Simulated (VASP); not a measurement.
# WS₂: G0W0 on PBE, by tags set and frequency points

WS₂, R3m (no. 160), 3 atoms in the cell. PBE, GW; PAW potentials W_sv_GW, S_GW (PBE set).

| Tags set | Frequency points | Quasiparticle gap on the mesh (eV) | Gap of the starting point on the mesh (eV) | Quasiparticle gap at the zone centre (eV) | Starting gap at the zone centre (eV) | Correction of the gap between the band edges on the mesh (eV) | Time (s) |
|---|---|---|---|---|---|---|---|
| NOMEGA = 48, OMEGAMAX left out | 48 | 2.18 | 1.41 | 4.29 | 3.39 | 0.77 | 109 |
| NOMEGA = 48, OMEGAMAX = 30 | 48 | 2.02 | 1.41 | 4.11 | 3.39 | 0.61 | 108 |
| NOMEGA = 96, OMEGAMAX left out | 96 | 2.00 | 1.41 | 4.09 | 3.39 | 0.59 | 109 |
| NOMEGA = 96, OMEGAMAX = 30 | 96 | 1.93 | 1.41 | 4.02 | 3.39 | 0.52 | 110 |
| NOMEGA = 96, OMEGAMAX = 20 | 96 | 1.93 | 1.41 | 4.02 | 3.39 | 0.52 | 110 |
| NOMEGA = 96, OMEGAMAX = 60 | 96 | 2.01 | 1.41 | 4.10 | 3.39 | 0.60 | 111 |
| NOMEGA = 200, OMEGAMAX left out | 200 | 1.93 | 1.41 | 4.02 | 3.39 | 0.52 | 119 |
| NOMEGA = 200, OMEGAMAX = 30 | 200 | 1.93 | 1.41 | 4.00 | 3.39 | 0.52 | 120 |

Limits: spin-orbit coupling is left out, which changes the gap somewhat with W; the gaps are those between levels on the mesh, so a band edge that lies off it isn't seen; an odd mesh misses the points of the zone boundary, where band edges often lie.

## Input of the first row

INCAR.step1:
```
  PREC = Accurate
  ENCUT = 350
  ISMEAR = 0
  SIGMA = 0.05
  LASPH = True
  LREAL = False
  GGA = PE
  ALGO = Normal
  EDIFF = 1E-8
  NELM = 150
  LWAVE = True
  LCHARG = False
  KPAR = 4
```

INCAR.step2, as INCAR.step1 but for:
```
- ALGO = Normal
- NELM = 150
+ ALGO = Exact
+ NELM = 1
+ ISTART = 1
+ NBANDS = 256
+ LOPTICS = True
```

INCAR.step3:
```
  PREC = Accurate
  ENCUT = 350
  ISMEAR = 0
  SIGMA = 0.05
  LASPH = True
  LREAL = False
  GGA = PE
  ALGO = EVGW0
  NBANDS = 256
  NBANDSGW = 17
  ENCUTGW = 160
  NOMEGA = 48
  PRECFOCK = Fast
  ISTART = 1
  LWAVE = False
  LCHARG = False
  NELMGW = 1
  KPAR = 4
```

KPOINTS:
```
k-points
0
Gamma
  3 3 3
```

POSCAR:
```
WS2
1.0
    1.5790000000      0.9116360751      6.1633333333
   -1.5790000000      0.9116360751      6.1633333333
    0.0000000000     -1.8232721501      6.1633333333
W S
1 2
Direct
    0.0000000000      0.0000000000      0.0000000000
    0.5810000000      0.5810000000      0.5810000000
    0.7503000000      0.7503000000      0.7503000000
```

Commands (each step's output is kept before the next begins):
```
cat potpaw_PBE.64/W_sv_GW/POTCAR potpaw_PBE.64/S_GW/POTCAR > POTCAR
cp INCAR.step1 INCAR
mpirun -np 4 vasp_std > vasp.out
cp INCAR.step2 INCAR
mpirun -np 4 vasp_std > vasp.out
cp INCAR.step3 INCAR
mpirun -np 4 vasp_std > vasp.out
```

Changes of the last row against the first:
```
(step 3)
- NOMEGA = 48
+ NOMEGA = 200
+ OMEGAMAX = 30
```

VASP 6.6.1 took 109 s on 4 cores (Intel Xeon Platinum 8259CL @ 2.50GHz (Skylake/Cascade Lake)), a shared host.
